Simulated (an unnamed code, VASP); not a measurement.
# LiVCuO4: VASP beside the unnamed code

Wanted: the spread between two codes on one cell, functional and k mesh. The cell is taken from a series of VASP runs on this material, whose earlier steps may have relaxed, scaled or displaced it; both programs get it as it stands.

Calculated with the unnamed code; plane waves, with VASP 6.6.1 beside it; single point at PBE, DFT+U.

## Step 1: Starting point

Symmetry: Imma, No. 74, orthorhombic system. Conventional cell: a = 5.662 Å, b = 5.809 Å, c = 8.758 Å, α = 90.00°, β = 90.00°, γ = 90.00°. Nearest to Li lie 6 O at 2.11 to 2.18 Å. Nearest to V lie 4 O at 1.67 to 1.80 Å. Nearest to Cu lie 6 O at 1.97 to 2.41 Å. Nearest to O lie 1 V at 1.67 Å and 2 Li at 2.11 Å and 1 Cu at 2.41 Å. O has 1 V at 1.80 Å and 2 Cu at 1.97 Å and 1 Li at 2.18 Å nearest. Farther neighbours and most contacts between anions are not listed.

## Step 2: unnamed code: single point, PBE, DFT+U

The unnamed code runs on its default PAW (the set named soft_2) files.

A single point gives forces, pressure and levels at one fixed geometry, so differences don't come from the geometry; what else differs is listed under the comparison.

Input file input.yaml:

```yaml
crystal:
  lattice:
    - [-2.831, 2.9045, 4.379]
    - [2.831, -2.9045, 4.379]
    - [2.831, 2.9045, -4.379]
  atoms:
    - { symbol: Li, position: [0.0, 0.0, 0.5] }
    - { symbol: Li, position: [0.0, 0.5, 0.0] }
    - { symbol: V, position: [0.636, 0.386, 0.25], spin: 2.0 }
    - { symbol: V, position: [0.364, 0.614, 0.75], spin: 2.0 }
    - { symbol: Cu, position: [0.0, 0.0, 0.0], spin: -1.0 }
    - { symbol: Cu, position: [0.5, 0.0, 0.5], spin: -1.0 }
    - { symbol: O, position: [0.2912, 0.2748, 0.0164] }
    - { symbol: O, position: [0.7584, 0.2748, 0.4836] }
    - { symbol: O, position: [0.7088, 0.7252, 0.9836] }
    - { symbol: O, position: [0.2416, 0.7252, 0.5164] }
    - { symbol: O, position: [0.2493, 0.2345, 0.4852] }
    - { symbol: O, position: [0.2493, 0.7641, 0.0148] }
    - { symbol: O, position: [0.7507, 0.2359, 0.9852] }
    - { symbol: O, position: [0.7507, 0.7655, 0.5148] }
hamiltonian:
  xc: pbe
  pseudopotentials: { kind: paw }
  hubbard:
    sites: [{ species: V, l: d, u_eff: 3.2 }, { species: Cu, l: d, u_eff: 6.0 }]
magnetization:
  spin_polarized: true
kpoints:
  mp_grid: { grid: [6, 6, 6] }
scf:
  occupations: { method: fermi_dirac, width: 0.1 }
  n_extra_bands: 12
output:
  forces: true
  stress: true
  eigenvalues: true
  write_density: true
  write_potential: true
  elf: true
  volumetric_format: npy
```

Run with:

```bash
> dft run input.yaml --threads 4 --pin off --max-ram 9216MiB --backend cpu --events-out ev --progress --plain --runs-dir out
```

Numbers of over 12 decimals in the logs are rounded to 6 here.

The program printed:

```text
Warning: the band count 71 (scf.n_extra_bands) hosts the net moment |M| = 2.0000 μB (N_el = 118) but caps the reachable moment at 2·n_bands − N_el = 24.0000 μB, below the 76 bands that the automatic rule leaves for it — a moment growing past the seed, or the majority channel's smearing tail, pins there with fewer empty majority states than that count leaves; raise or omit scf.n_extra_bands unless the cap is intended
Li: projections on atomic orbitals take those of the free atom 1s2 2s1, of charge +0.00 (hamiltonian.pseudopotentials.projection_atoms); the dataset's partial waves leave at most 8.9e-11 of an orbital's norm unspanned inside its sphere
V: projections on atomic orbitals take those of the free atom [Ne] 3s2 3p6 3d3 4s2, of charge +0.00 (hamiltonian.pseudopotentials.projection_atoms); the dataset's partial waves leave at most 5.8e-7 of an orbital's norm unspanned inside its sphere
Cu: projections on atomic orbitals take those of the free atom [Ne] 3s2 3p6 3d10 4s1, of charge +0.00 (hamiltonian.pseudopotentials.projection_atoms); the dataset's partial waves leave at most 2.0e-6 of an orbital's norm unspanned inside its sphere
O: projections on atomic orbitals take those of the free atom [He] 2s2 2p4, of charge +0.00 (hamiltonian.pseudopotentials.projection_atoms); the dataset's partial waves leave at most 1.9e-8 of an orbital's norm unspanned inside its sphere
scf.n_extra_bands = 12 over 59 filled bands (N_el = 118.0): the run solves 71 bands
Engine: dft, aarch64-unknown-linux-gnu
Pseudopotentials: kind: paw
Pseudopotential: Li, paw, valence charge 3, recommended cutoff 420 eV (normal), Li.paw
Pseudopotential: V, paw, valence charge 13, recommended cutoff 420 eV (normal), V.paw
Pseudopotential: Cu, paw, valence charge 19, recommended cutoff 420 eV (normal), Cu.paw
Pseudopotential: O, paw, valence charge 6, recommended cutoff 420 eV (normal), O.paw
Functional definition: PBE
  parameter kappa = 0.804
  parameter beta = 0.066725
  exchange = pbe_x(kappa = kappa, mu = beta*pi^2/3)
  correlation = pbe_c(beta = beta)
Crystal: 14 atoms, lattice volume = 144.028 Å³
Basis set: ecut = 420 eV, 2795 PW (Γ), exchange–correlation on 80×80×80 points (8 copies of the dense FFT grid, shifted against one another)
Bands: 71, of which v1, the nominal top of the filled ones, is band 59 counted from 1 (58 counted from 0)
Symmetry: 8 space group operations
Space group: Imma (ITA 74), of the structure as read, at distance tolerance 5.2e-5 Å
Magnetic group: BNS 74.554 (UNI 652), of the structure as read, at distance tolerance 5.2e-5 Å
k-points: 46 of 216
Non-local potential: Li, projectors of the file, l = 0: 3, l = 1: 2, l = 2: 1
Non-local potential: V, projectors of the file, l = 0: 3, l = 1: 2, l = 2: 3, l = 3: 1
Non-local potential: Cu, projectors of the file, l = 0: 3, l = 1: 2, l = 2: 3, l = 3: 1
Non-local potential: O, projectors of the file, l = 0: 2, l = 1: 2, l = 2: 1
PAW form: soft (Blöchl's): semilocal exchange-correlation on the pseudo side does not see the compensation charge
PAW one-centre angular grid: Li, 110 points (default); XC on 64 Gauss nodes
PAW one-centre angular grid: V, 590 points (default); XC on 64 Gauss nodes
PAW one-centre angular grid: Cu, 590 points (default); XC on 64 Gauss nodes
PAW one-centre angular grid: O, 110 points (default); XC on 64 Gauss nodes
Initial density: superposition of atomic densities (chi_scale 0.1, normalization cell, long waves kept (reshape's long-wave potential 0.05 eV rms))
Starting moments: Σ|m| = 6 μB on 4 of 14 sites
Initial wavefunctions: pseudopotential atomic-orbital guess
Functional: x = pbe(κ = 0.804, μ = 0.219515), c = pbe(β = 0.066725)
SCF iter   1: F=—  HF=-24019.595591 eV  |F-HF|=—  |Δ(HF+E_count)|=         —  Δρ=1.10e-1 (↑1.10e-1 ↓6.31e-2)  dr2=1.26e1  dr2_m=6.46e0  M=-0.311 μB ∫|m|=3.506 μB  β_m=0.30  ethr=3.10e-3  ⟨swp⟩=5.9  Hψ=21937  notcnv=0
preconditioner: auto → Kerker (q_TF=auto, 2.639 Å⁻¹)  [metal: Δε(μ)=0.009 eV  Ē_g=10.050 eV  σ=0.100 eV  W_gap=0.02  n_scr=54 (ndim 8)  ℏωp=28.0 eV  f_vac=0.000  D(μ)=7.27/eV (n_scr^D=60)]
spin=Collinear: Kerker preconditioning applied to the charge; magnetization (m = ρ↑ − ρ↓) channel mixes plain (no charge-response kernel on spin).
SCF iter   2: F=—  HF=-24018.290344 eV  |F-HF|=—  |Δ(HF+E_count)|=    1.31e0  Δρ=5.16e-2 (↑5.16e-2 ↓5.08e-2)  dr2=2.15e0  dr2_m=2.84e0  M=-0.961 μB ∫|m|=3.551 μB  β_m=0.30  ethr=3.10e-3  ⟨swp⟩=2.1  Hψ=13750  notcnv=0  defer=300
SCF iter   3: F=—  HF=-24018.725783 eV  |F-HF|=—  |Δ(HF+E_count)|=   4.35e-1  Δρ=3.78e-2 (↑3.55e-2 ↓3.78e-2)  dr2=9.89e-1  dr2_m=1.48e0  M=-1.325 μB ∫|m|=3.550 μB  β_m=0.30  ethr=1.83e-3  ⟨swp⟩=2.2  Hψ=8722  notcnv=0  defer=282
SCF iter   4: F=—  HF=-24019.314420 eV  |F-HF|=—  |Δ(HF+E_count)|=   5.89e-1  Δρ=2.79e-2 (↑2.79e-2 ↓2.60e-2)  dr2=2.12e-1  dr2_m=8.80e-1  M=-1.692 μB ∫|m|=3.566 μB  β_m=0.30  ethr=8.38e-4  ⟨swp⟩=2.0  Hψ=10881  notcnv=0  defer=282
SCF iter   5: F=—  HF=-24019.810344 eV  |F-HF|=—  |Δ(HF+E_count)|=   4.96e-1  Δρ=2.66e-2 (↑2.66e-2 ↓2.04e-2)  dr2=3.27e-1  dr2_m=6.41e-1  M=-1.914 μB ∫|m|=3.506 μB  β_m=0.30  ethr=1.80e-4  ⟨swp⟩=2.5  Hψ=11088  notcnv=0  defer=277
[...]
spin-set hold released at iteration 8 (site moments contracting): the magnetisation degrees of freedom join the quasi-Newton model from the next iteration; the mixer history was flushed
SCF iter   9: F=—  HF=-24020.522858 eV  |F-HF|=—  |Δ(HF+E_count)|=   9.20e-2  Δρ=1.09e-2 (↑1.09e-2 ↓9.70e-3)  dr2=1.79e-2  dr2_m=1.38e-1  M=-1.998 μB ∫|m|=2.929 μB  β_m=0.49  ethr=1.34e-5  ⟨swp⟩=2.0  Hψ=10907  notcnv=0  defer=241
[...]
SCF iter  11: F=—  HF=-24020.741700 eV  |F-HF|=—  |Δ(HF+E_count)|=   2.69e-2  Δρ=5.02e-3 (↑5.02e-3 ↓3.98e-3)  dr2=5.97e-2  dr2_m=4.52e-3  M=-2.000 μB ∫|m|=2.153 μB  β_m=0.67  ethr=1.34e-5  ⟨swp⟩=2.1  Hψ=13455  notcnv=0  defer=97
SCF iter  12: F=—  HF=-24020.727309 eV  |F-HF|=—  |Δ(HF+E_count)|=   1.44e-2  Δρ=1.73e-3 (↑1.73e-3 ↓7.28e-4)  dr2=3.35e-3  dr2_m=1.40e-3  M=-2.000 μB ∫|m|=2.136 μB  β_m=0.84  ethr=1.34e-5  ⟨swp⟩=2.0  Hψ=13404  notcnv=0  defer=99
SCF iter  13: F=—  HF=-24020.730366 eV  |F-HF|=—  |Δ(HF+E_count)|=   3.06e-3  Δρ=1.38e-3 (↑8.42e-4 ↓1.38e-3)  dr2=5.21e-3  dr2_m=5.15e-4  M=-2.000 μB ∫|m|=2.125 μB  β_m=0.89  ethr=2.84e-6  ⟨swp⟩=2.0  Hψ=11556  notcnv=0  defer=99
SCF iter  14: F=—  HF=-24020.731146 eV  |F-HF|=—  |Δ(HF+E_count)|=   7.80e-4  Δρ=1.49e-3 (↑1.49e-3 ↓4.97e-4)  dr2=4.34e-3  dr2_m=3.58e-4  M=-2.000 μB ∫|m|=2.117 μB  β_m=0.77  ethr=2.84e-6  ⟨swp⟩=2.0  Hψ=10736  notcnv=0  defer=99
SCF iter  15: F=—  HF=-24020.730380 eV  |F-HF|=—  |Δ(HF+E_count)|=   7.67e-4  Δρ=2.27e-4 (↑1.86e-4 ↓2.27e-4)  dr2=1.37e-4  dr2_m=2.21e-5  M=-2.000 μB ∫|m|=2.116 μB  β_m=0.83  ethr=2.84e-6  ⟨swp⟩=2.0  Hψ=11693  notcnv=0  defer=99
SCF iter  16: F=—  HF=-24020.730412 eV  |F-HF|=—  |Δ(HF+E_count)|=   3.26e-5  Δρ=1.05e-4 (↑9.55e-5 ↓1.05e-4)  dr2=3.25e-5  dr2_m=3.14e-6  M=-2.000 μB ∫|m|=2.114 μB  β_m=0.87  ethr=1.16e-7  ⟨swp⟩=2.0  Hψ=10335  notcnv=0  defer=99
SCF iter  17: F=—  HF=-24020.730418 eV  |F-HF|=—  |Δ(HF+E_count)|=   5.71e-6  Δρ=2.81e-5 (↑2.81e-5 ↓1.94e-5)  dr2=4.48e-6  dr2_m=1.91e-7  M=-2.000 μB ∫|m|=2.114 μB  β_m=0.90  ethr=2.76e-8  ⟨swp⟩=2.0  Hψ=10205  notcnv=0  defer=99
SCF iter  18: F=—  HF=-24020.730418 eV  |F-HF|=—  |Δ(HF+E_count)|=   3.83e-8  Δρ=1.32e-5 (↑1.16e-5 ↓1.32e-5)  dr2=1.35e-6  dr2_m=1.72e-8  M=-2.000 μB ∫|m|=2.114 μB  β_m=0.95  ethr=3.79e-9  ⟨swp⟩=2.0  Hψ=9465  notcnv=0  defer=99
SCF iter  19: F=—  HF=-24020.730418 eV  |F-HF|=—  |Δ(HF+E_count)|=   2.71e-8  Δρ=5.83e-6 (↑4.75e-6 ↓5.83e-6)  dr2=3.15e-7  dr2_m=5.38e-9  M=-2.000 μB ∫|m|=2.114 μB  β_m=0.97  ethr=1.15e-9  ⟨swp⟩=2.6  Hψ=10324  notcnv=0  defer=99
SCF iter  20: F=-24020.730418 eV  HF=-24020.730418 eV  |F-HF|=2.73e-8  |Δ(HF+E_count)|=   3.26e-8  Δρ=3.60e-6 (↑3.60e-6 ↓1.61e-6)  dr2=4.48e-8  dr2_m=2.63e-9  M=-2.000 μB ∫|m|=2.114 μB  ethr=8.47e-11  ⟨swp⟩=11.1  Hψ=39768  notcnv=0
SCF 1 converged in 20 iterations: F = -24020.730418 eV  dr2 = 4.48e-8
  greatest PAW one-centre occupation: 1.000 electrons in one spin orbital (limit 2), on the Cu atom at site 5 (counted from 0), in its partial waves of l = 0
SCF converged after 20 iterations
Magnetization: -1.9998 μB (58.0001 up, 59.9999 down)
Absolute magnetization: 2.0852 μB (∫|ρ↑−ρ↓|, with the PAW one-centre terms)
Spin contamination: 0.0044 ħ² per cell (⟨S²⟩ above its minimum at these occupations)
Per-site moments (μB) at R_I (Å): [(-0.000128997, 0.869742), (-0.000128997, 0.869742), (-0.018880, 0.688994), (-0.018880, 0.688994), (-0.674871, 0.812792), (-0.674871, 0.812792), (-0.012946, 0.688994), (-0.012946, 0.688994), (-0.012946, 0.688994), (-0.012946, 0.688994), (-0.110912, 0.744445), (-0.110912, 0.744445), (-0.110912, 0.744445), (-0.110912, 0.744445)]
Free energy (F): -24020.730418 eV
Harris-Foulkes:  -24020.730418 eV  (|F-HF|=2.73e-8)
Internal energy: -24020.730164 eV  (E = F + TS)
E sigma→0 (E₀):  -24020.730291 eV
Entropy (-TS):   -0.000254 eV (-0.018 meV/atom)
Fermi energy:    8.095030 eV
--- Per-component energies (eV) ---
  E_band       = -1784.449675
  E_kinetic    = 2708.624063
  E_local      = -16520.938939  (includes V_loc(G=0)·N_el)
  E_nonlocal   = 994.118691
  E_hartree    = 7004.367221
  E_xc         = -1049.167079
  E_vxc        = -1338.936479  (∫ρ·V_xc dr)
  E_hubbard    = 8.678378  (on-site DFT+U / exact-exchange correction)
  E_vhub       = -48.802916  (the Hubbard potential's part of the band-sum identity)
  E_paw        = -6845.299470  (= ΣΔE_a)
  E_vpaw       = -1587.286459  (= ΣTr[D̂ρ^β])
  E_aug_tail   = 0.020822  (compensation charges beyond the density's cutoff)
  E_ewald      = -10321.133850
  E_smearing   = -0.000254  (= −TS)
  E_closure    = -0.000000  (closes the sum)
  Σ components = -24020.730418   (vs F -24020.730418, Δ=0.00e0)
--- Forces (eV/Å), atoms counted from 1 ---
  atom   1  Li     0.00000000     0.00000000    -0.00000000
  atom   2  Li    -0.00000000    -0.00000000     0.00000000
  atom   3  V      0.00000000     0.00000000    -0.02482013
  atom   4  V     -0.00000000    -0.00000000     0.02482013
  atom   5  Cu     0.00000000    -0.00000000     0.00000000
  atom   6  Cu     0.00000000     0.00000000    -0.00000000
  atom   7  O      0.00000000    -0.25713539    -0.01913304
  atom   8  O     -0.00000000     0.25713539    -0.01913304
  atom   9  O     -0.00000000     0.25713539     0.01913304
  atom  10  O      0.00000000    -0.25713539     0.01913304
  atom  11  O      0.25035766    -0.00000000    -0.11373466
  atom  12  O     -0.25035766    -0.00000000    -0.11373466
  atom  13  O      0.25035766     0.00000000     0.11373466
  atom  14  O     -0.25035766     0.00000000     0.11373466
  max |Σ_I F_I| component: 5.55e-17 eV/Å
--- Stress (GPa, compression-positive) ---
        4.622793       0.000000       0.000000
        0.000000       4.630991      -0.000000
        0.000000      -0.000000       3.653548
  P = ⅓ Tr σ = 4.3024 GPa (43.024 kbar)
--- Band table (eV; the first three rows and the last of 92) ---
  k-point 0 ↑: bands = [... 55 lower, 6.4259, 6.4996, 7.3286, 9.0646, 9.3088, 10.2071, 10.3088, 10.7056, ... 8 higher]
  k-point 1 ↑: bands = [... 55 lower, 6.4018, 6.4297, 7.2105, 9.0512, 9.2633, 10.3222, 10.3593, 10.7173, ... 8 higher]
  k-point 2 ↑: bands = [... 55 lower, 6.3448, 6.5837, 6.9310, 9.0258, 9.1028, 10.3874, 10.6322, 10.6420, ... 8 higher]
  k-point 45 ↓: bands = [... 55 lower, 6.0042, 6.2281, 6.3398, 7.0912, 7.1231, 10.3013, 10.4834, 10.7669, ... 8 higher]
Occupation matrices written to <dir>
```

Wall time 47 s (4 threads of Arm Neoverse V1, shared host); peak memory 1.3 GiB; 3 min of CPU time.

The column dr2 measures how far the density is from self-consistency, as an energy; F and HF (Harris–Foulkes) agree once it is small.

The run ends at a pressure of 4.30 GPa, with forces up to 0.27 eV/Å.

[end of part 1 of 2]

[Lines on the potential files, build, host, timing and source positions are cut from VASP's logs without a mark.]

[Logs are printed without paths, hosts, clocks, repeated set-up lines and the standing remarks that a program may print on its own settings, such as how far it seeks lower states.]

[Hosts, paths, dates, database ids (printed as entryN), source tags and the programs' standing remarks are cut or masked in the printed files.]
